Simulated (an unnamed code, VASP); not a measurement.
# Ge3N4 in two plane-wave programs

One calculation is typed for both programs; each brings its own data sets and cutoff. How far apart do they land? The structure shown is the end of the VASP relaxation below.

Program: the unnamed code. Level of theory: plane waves, with VASP 6.6.1 beside it; single point at PBE and single point at PBEsol. Results are calculated unless marked as measured.

## Step 1: The starting structure

The structure is hexagonal, space group P6_3/m (No. 176). Conventional cell: a = 8.051 Å, b = 8.051 Å, c = 3.084 Å, α = 90.00°, β = 90.00°, γ = 120.00°. Ge has 4 N at 1.84 to 1.85 Å nearest. N has 3 Ge at 1.84 to 1.85 Å nearest. Nearest to N lie 3 Ge at 1.84 Å. Farther neighbours and most contacts between anions are not listed.

As a file:

```cif
data_structure
_symmetry_space_group_name_H-M 'P 1'
_symmetry_Int_Tables_number 1
_cell_length_a 8.0509
_cell_length_b 8.0509
_cell_length_c 3.0835
_cell_angle_alpha 90.000
_cell_angle_beta 90.000
_cell_angle_gamma 120.000
_cell_volume 173.09
loop_
_atom_site_label
_atom_site_type_symbol
_atom_site_fract_x
_atom_site_fract_y
_atom_site_fract_z
_atom_site_occupancy
Ge1 Ge 0.16886 0.76241 0.25000 1
Ge2 Ge 0.40646 0.16886 0.75000 1
Ge3 Ge 0.76241 0.59354 0.75000 1
Ge4 Ge 0.23759 0.40646 0.25000 1
Ge5 Ge 0.59354 0.83114 0.25000 1
Ge6 Ge 0.83114 0.23759 0.75000 1
N7 N 0.30438 0.32978 0.75000 1
N8 N 0.32978 0.02540 0.25000 1
N9 N 0.02540 0.69562 0.75000 1
N10 N 0.97460 0.30438 0.25000 1
N11 N 0.69562 0.67022 0.25000 1
N12 N 0.67022 0.97460 0.75000 1
N13 N 0.33333 0.66667 0.25000 1
N14 N 0.66667 0.33333 0.75000 1
```

## Step 2: VASP: relaxation, PBE

This run makes the geometry at which the two programs are then compared.

Lines of VASP's logs that name or quote its potential files are left out.

INCAR reads:

```
SYSTEM = Ge3N4
PREC = Accurate
ENCUT = 520
EDIFF = 1E-06
NELM = 100
ISMEAR = 0
SIGMA = 0.05
LREAL = .FALSE.
ALGO = Normal
GGA = PE
NBANDS = 76
LWAVE = .FALSE.
LCHARG = .FALSE.
KPAR = 8
IBRION = 2
NSW = 60
ISIF = 2
EDIFFG = -0.01
```

POSCAR reads:

```
Ge3N4
1.0
    8.0509314886      0.0000000000      0.0000000000
   -4.0254657443      6.9723111933      0.0000000000
    0.0000000000      0.0000000000      3.0835213900
Ge N
6 8
Direct
    0.1708517000      0.7645155000      0.2500000000
    0.4063362000      0.1708517000      0.7500000000
    0.7645155000      0.5936638000      0.7500000000
    0.2354845000      0.4063362000      0.2500000000
    0.5936638000      0.8291483000      0.2500000000
    0.8291483000      0.2354845000      0.7500000000
    0.3030853800      0.3303684000      0.7500000000
    0.3303684000      0.0272830200      0.2500000000
    0.0272830200      0.6969146200      0.7500000000
    0.9727169800      0.3030853800      0.2500000000
    0.6969146200      0.6696316000      0.2500000000
    0.6696316000      0.9727169800      0.7500000000
    0.3333333333      0.6666666667      0.2500000000
    0.6666666667      0.3333333333      0.7500000000
```

KPOINTS reads:

```
Automatic mesh
0
Gamma
4 4 7
0 0 0
```

The projector-augmented-wave data sets are Ge_d and N (PBE family, release 64).

The run is started by

```console
mpirun -np 8 vasp_std
```

Numbers of over 12 decimals in the logs are rounded to 6 here.

The log of the run:

```text
[banner, memory and clock lines left out]
running    8 mpi-ranks, on    1 nodes
 distrk:  each k-point on    1 cores,    8 groups
 distr:  one band on    1 cores,    1 groups

 POSCAR found type information on POSCAR GeN
 POSCAR found :  2 types and      14 ions
|                                                                             |
|           W    W    AA    RRRRR   N    N  II  N    N   GGGG   !!!           |
|           W    W   A  A   R    R  NN   N  II  NN   N  G    G  !!!           |
|           W    W  A    A  R    R  N N  N  II  N N  N  G       !!!           |
|           W WW W  AAAAAA  RRRRR   N  N N  II  N  N N  G  GGG   !            |
|           WW  WW  A    A  R   R   N   NN  II  N   NN  G    G                |
|           W    W  A    A  R    R  N    N  II  N    N   GGGG   !!!           |
|                                                                             |
|     For optimal performance we recommend to set                             |
|       NCORE = 2 up to number-of-cores-per-socket                            |
|     NCORE specifies how many cores store one orbital (NPAR=cpu/NCORE).      |
|     This setting can greatly improve the performance of VASP for DFT.       |
|     The default, NCORE=1 might be grossly inefficient on modern             |
|     multi-core architectures or massively parallel machines. Do your        |
|     Unfortunately you need to use the default for GW and RPA                |
|     calculations (for HF NCORE is supported but not extensively tested      |
|     yet).                                                                   |
|                                                                             |

 LDA part: xc-table for (Slater+PW92), standard interpolation
 POSCAR, INCAR and KPOINTS ok, starting setup
 FFT: planning ... GRIDC
 FFT: planning ... GRID_SOFT
 FFT: planning ... GRID
 WAVECAR not read
 entering main loop
       N       E                     dE             d eps       ncg     rms          rms(c)
DAV:   1     0.196970184467E+04    0.19697E+04   -0.52123E+04  3352   0.431E+03
DAV:   2     0.380495929216E+03   -0.15892E+04   -0.14987E+04  2432   0.120E+03
DAV:   3    -0.593548359824E+02   -0.43985E+03   -0.42021E+03  2680   0.307E+02
DAV:   4    -0.107995260157E+03   -0.48640E+02   -0.47754E+02  2852   0.116E+02
DAV:   5    -0.110291769887E+03   -0.22965E+01   -0.22788E+01  3032   0.246E+01    0.237E+01
DAV:   6    -0.940369992714E+02    0.16255E+02   -0.53323E+01  3660   0.532E+01    0.842E+00
DAV:   7    -0.942764610233E+02   -0.23946E+00   -0.57745E+00  2848   0.923E+00    0.539E+00
DAV:   8    -0.942174668752E+02    0.58994E-01   -0.49639E-01  3400   0.720E+00    0.115E+00
DAV:   9    -0.941992397295E+02    0.18227E-01   -0.12704E-01  3480   0.289E+00    0.301E-01
DAV:  10    -0.942016154959E+02   -0.23758E-02   -0.12558E-02  3104   0.781E-01    0.161E-01
DAV:  11    -0.942024596743E+02   -0.84418E-03   -0.21960E-03  2784   0.348E-01    0.299E-02
DAV:  12    -0.942024660742E+02   -0.63999E-05   -0.10507E-04  3328   0.843E-02    0.139E-02
DAV:  13    -0.942024905351E+02   -0.24461E-04   -0.29354E-05  2784   0.351E-02    0.623E-03
DAV:  14    -0.942024942239E+02   -0.36888E-05   -0.99259E-06  2616   0.143E-02    0.409E-03
DAV:  15    -0.942024942048E+02    0.19096E-07   -0.20878E-06  1928   0.142E-02
   1 F= -.94202494E+02 E0= -.94202494E+02  d E =-.942025E+02
[...]
2 F= -.94202968E+02 E0= -.94202968E+02  d E =-.474274E-03
[...]
3 F= -.94202971E+02 E0= -.94202971E+02  d E =-.476960E-03
[...]
4 F= -.94203344E+02 E0= -.94203344E+02  d E =-.373235E-03
[...]
5 F= -.94204231E+02 E0= -.94204231E+02  d E =-.125945E-02
[...]
6 F= -.94204982E+02 E0= -.94204982E+02  d E =-.201107E-02
 curvature:  -4.09 expect dE=-0.442E-02 dE for cont linesearch -0.456E-06
 trial: gam= 0.93264 g(F)=  0.108E-02 g(S)=  0.000E+00 ort = 0.171E-04 (trialstep = 0.742E+00)
 search vector abs. value=  0.338E-02
 bond charge predicted
       N       E                     dE             d eps       ncg     rms          rms(c)
DAV:   1    -0.942046895100E+02    0.29259E-03   -0.38155E-01  3168   0.291E+00    0.637E-02
DAV:   2    -0.942053548764E+02   -0.66537E-03   -0.67843E-03  2896   0.473E-01    0.311E-02
DAV:   3    -0.942053641236E+02   -0.92472E-05   -0.18077E-04  3236   0.744E-02    0.164E-02
DAV:   4    -0.942053647292E+02   -0.60555E-06   -0.12973E-05  2756   0.190E-02    0.506E-03
DAV:   5    -0.942053651935E+02   -0.46431E-06   -0.24486E-06  2128   0.838E-03
   7 F= -.94205365E+02 E0= -.94205365E+02  d E =-.382961E-03
 trial-energy change:   -0.000383  1 .order   -0.000365   -0.000815    0.000085
 step:   0.6787(harm=  0.6718)  dis= 0.00336  next Energy=   -94.205369 (dE=-0.387E-03)
 reached required accuracy - stopping structural energy minimisation
```

Hardware: 8 MPI ranks of AMD EPYC 7R43 (Zen 3), shared host.

OUTCAR, selected parts (step 2):

```text
ion  position               nearest neighbor table
   1  0.171  0.765  0.250-  13 1.83   9 1.84   9 1.84   8 1.85
   2  0.406  0.171  0.750-  14 1.83   8 1.84   8 1.84   7 1.85
   3  0.765  0.594  0.750-  14 1.83  11 1.84  11 1.84   9 1.85
   4  0.235  0.406  0.250-  13 1.83   7 1.84   7 1.84  10 1.85
   5  0.594  0.829  0.250-  13 1.83  12 1.84  12 1.84  11 1.85
   6  0.829  0.235  0.750-  14 1.83  10 1.84  10 1.84  12 1.85
   7  0.303  0.330  0.750-   4 1.84   4 1.84   2 1.85
   8  0.330  0.027  0.250-   2 1.84   2 1.84   1 1.85
   9  0.027  0.697  0.750-   1 1.84   1 1.84   3 1.85
  10  0.973  0.303  0.250-   6 1.84   6 1.84   4 1.85
  11  0.697  0.670  0.250-   3 1.84   3 1.84   5 1.85
  12  0.670  0.973  0.750-   5 1.84   5 1.84   6 1.85
  13  0.333  0.667  0.250-   1 1.83   5 1.83   4 1.83
  14  0.667  0.333  0.750-   6 1.83   2 1.83   3 1.83

  LATTYP: Found a hexagonal cell.
 ALAT       =     8.0509314886
 C/A-ratio  =     0.3830018172

 Subroutine GETGRP returns: Found 12 space group operations
 (whereof  6 operations were pure point group operations)

The static configuration has the point symmetry S_6 .
 The point group associated with its full space group is C_6h.

 Found     16 irreducible k-points:

   k-points           NKPTS =     16   k-points in BZ     NKDIM =     16   number of bands    NBANDS=     76

   dimension x,y,z NGX =    60 NGY =   60 NGZ =   24
   dimension x,y,z NGXF=   120 NGYF=  120 NGZF=   48

   ENCUT  =  520.0 eV  38.22 Ry    6.18 a.u.  14.97 14.97  5.73*2*pi/ulx,y,z

   NELECT =     124.0000    total number of electrons

 k-points in reciprocal lattice and weights: Automatic mesh
   0.00000000  0.00000000  0.00000000       0.009
   0.25000000  0.00000000  0.00000000       0.054
   0.50000000  0.00000000  0.00000000       0.027
   0.25000000  0.25000000  0.00000000       0.054
   0.00000000  0.00000000  0.14285714       0.018
   0.25000000  0.00000000  0.14285714       0.107
   0.50000000  0.00000000  0.14285714       0.054
   0.25000000  0.25000000  0.14285714       0.107
   0.00000000  0.00000000  0.28571429       0.018
[...]
0.50000000  0.00000000  0.42857143       0.054
   0.25000000  0.25000000  0.42857143       0.107

 average (electrostatic) potential at core
       1 -73.9354       2 -73.9354       3 -73.9354       4 -73.9354       5 -73.9354
       6 -73.9354       7 -62.8530       8 -62.8530       9 -62.8530      10 -62.8530
      11 -62.8530      12 -62.8530      13 -62.5684      14 -62.5684

 E-fermi :   5.3085

 k-point     1 :       0.0000    0.0000    0.0000
  band No.  band energies     occupation
    ...
     58       4.2314      2.00000
     59       4.2314      2.00000
     60       4.6534      2.00000
     61       4.8634      2.00000
     62       5.1008      2.00000
     63       7.2471      0.00000
     64       8.5741      0.00000
     65       8.5741      0.00000
     66       8.7705      0.00000
     67       9.0355      0.00000
    ...

 k-point     2 :       0.2500    0.0000    0.0000
  band No.  band energies     occupation
    ...
     58       4.0127      2.00000
     59       4.1508      2.00000
     60       4.6241      2.00000
     61       4.9110      2.00000
     62       5.0845      2.00000
     63       7.8004      0.00000
     64       8.5651      0.00000
     65       8.8376      0.00000
     66       8.8687      0.00000
     67       9.0829      0.00000
    ...

 k-point     3 :       0.5000    0.0000    0.0000
  band No.  band energies     occupation
    ...
     58       3.8829      2.00000
     59       4.0113      2.00000
     60       4.5861      2.00000
     61       4.9816      2.00000
     62       5.0469      2.00000
     63       8.3303      0.00000
     64       8.5608      0.00000
     65       8.9720      0.00000
     66       9.0160      0.00000
     67       9.1870      0.00000
    ...

  Total        4.9175282      4.9175282      5.4063868      0.0000000     -0.0000000      0.0000000
  in kB       45.5184621     45.5184621     50.0435187      0.0000004     -0.0000000      0.0000000
  external PRESSURE =      47.0268143 kB  Pullay stress =       0.0000000 kB

  energy-cutoff  :      520.00
  volume of cell :      173.09
      direct lattice vectors                 reciprocal lattice vectors
     8.050931489  0.000000000  0.000000000     0.124209230  0.071712232  0.000000000
    -4.025465744  6.972311193  0.000000000     0.000000000  0.143424465  0.000000000
     0.000000000  0.000000000  3.083521390     0.000000000  0.000000000  0.324304545

 POSITION                                       TOTAL-FORCE (eV/Angst)
 -----------------------------------------------------------------------------------
     -1.70954      5.31575      0.77088        -0.001923      0.006180      0.000000
      2.59259      1.17737      2.31264        -0.006314      0.001424     -0.000000
      3.74880      4.13838      2.31264         0.004391      0.004756      0.000000
      0.27666      2.83393      0.77088        -0.004391     -0.004756      0.000000
      1.43288      5.79494      0.77088         0.006314     -0.001424     -0.000000
      5.73500      1.65656      2.31264         0.001923     -0.006180      0.000000
      1.12301      2.29930      2.31264         0.006940      0.001568     -0.000000
      2.55276      0.17709      0.77088         0.004828     -0.005226      0.000000
     -2.59572      4.85010      2.31264        -0.002112     -0.006795     -0.000000
      6.62118      2.12221      0.77088         0.002112      0.006795     -0.000000
      2.90245      4.67301      0.77088        -0.006940     -0.001568      0.000000
      1.47270      6.79522      2.31264        -0.004828      0.005226     -0.000000
     -0.00000      4.64821      0.77088         0.000000      0.000000      0.000000
      4.02547      2.32410      2.31264         0.000000      0.000000     -0.000000
 -----------------------------------------------------------------------------------
    total drift:                                0.000000     -0.000000      0.000000

  FREE ENERGIE OF THE ION-ELECTRON SYSTEM (eV)
  ---------------------------------------------------
  free  energy   TOTEN  =       -94.2053651935 eV

  energy  without entropy=      -94.2053651935  energy(sigma->0) =      -94.20536519

 reached required accuracy - stopping structural energy minimisation

[... 3 further parts left out ...]
```

CONTCAR:

```
Ge3N4
   1.00000000000000
     8.0509314885999999    0.0000000000000000    0.0000000000000000
    -4.0254657442999999    6.9723111933000004    0.0000000000000000
     0.0000000000000000    0.0000000000000000    3.0835213900000000
  Ge              N
     6     8
Direct
     0.1688636893172347    0.7624084810683659    0.2500000000000000
     0.4064552082488689    0.1688636893172347    0.7500000000000000
     0.7624084810683659    0.5935447917511312    0.7500000000000000
     0.2375915189316342    0.4064552082488689    0.2500000000000000
     0.5935447917511312    0.8311363106827654    0.2500000000000000
     0.8311363106827654    0.2375915189316342    0.7500000000000000
     0.3043767718035415    0.3297764526787640    0.7500000000000000
     0.3297764526787640    0.0253996808752226    0.2500000000000000
     0.0253996808752226    0.6956232281964584    0.7500000000000000
     0.9746003191247774    0.3043767718035415    0.2500000000000000
     0.6956232281964584    0.6702235473212359    0.2500000000000000
     0.6702235473212359    0.9746003191247774    0.7500000000000000
     0.3333333332999970    0.6666666667000030    0.2500000000000000
     0.6666666667000030    0.3333333332999970    0.7500000000000000
```

[end of part 1 of 2]

[Lines on the potential files, build, host, timing and source positions are cut from VASP's logs without a mark.]

[Logs are printed without paths, hosts, clocks, repeated set-up lines and the standing remarks that a program may print on its own settings, such as how far it seeks lower states.]

[Hosts, paths, dates, database ids (printed as entryN), source tags and the programs' standing remarks are cut or masked in the printed files.]
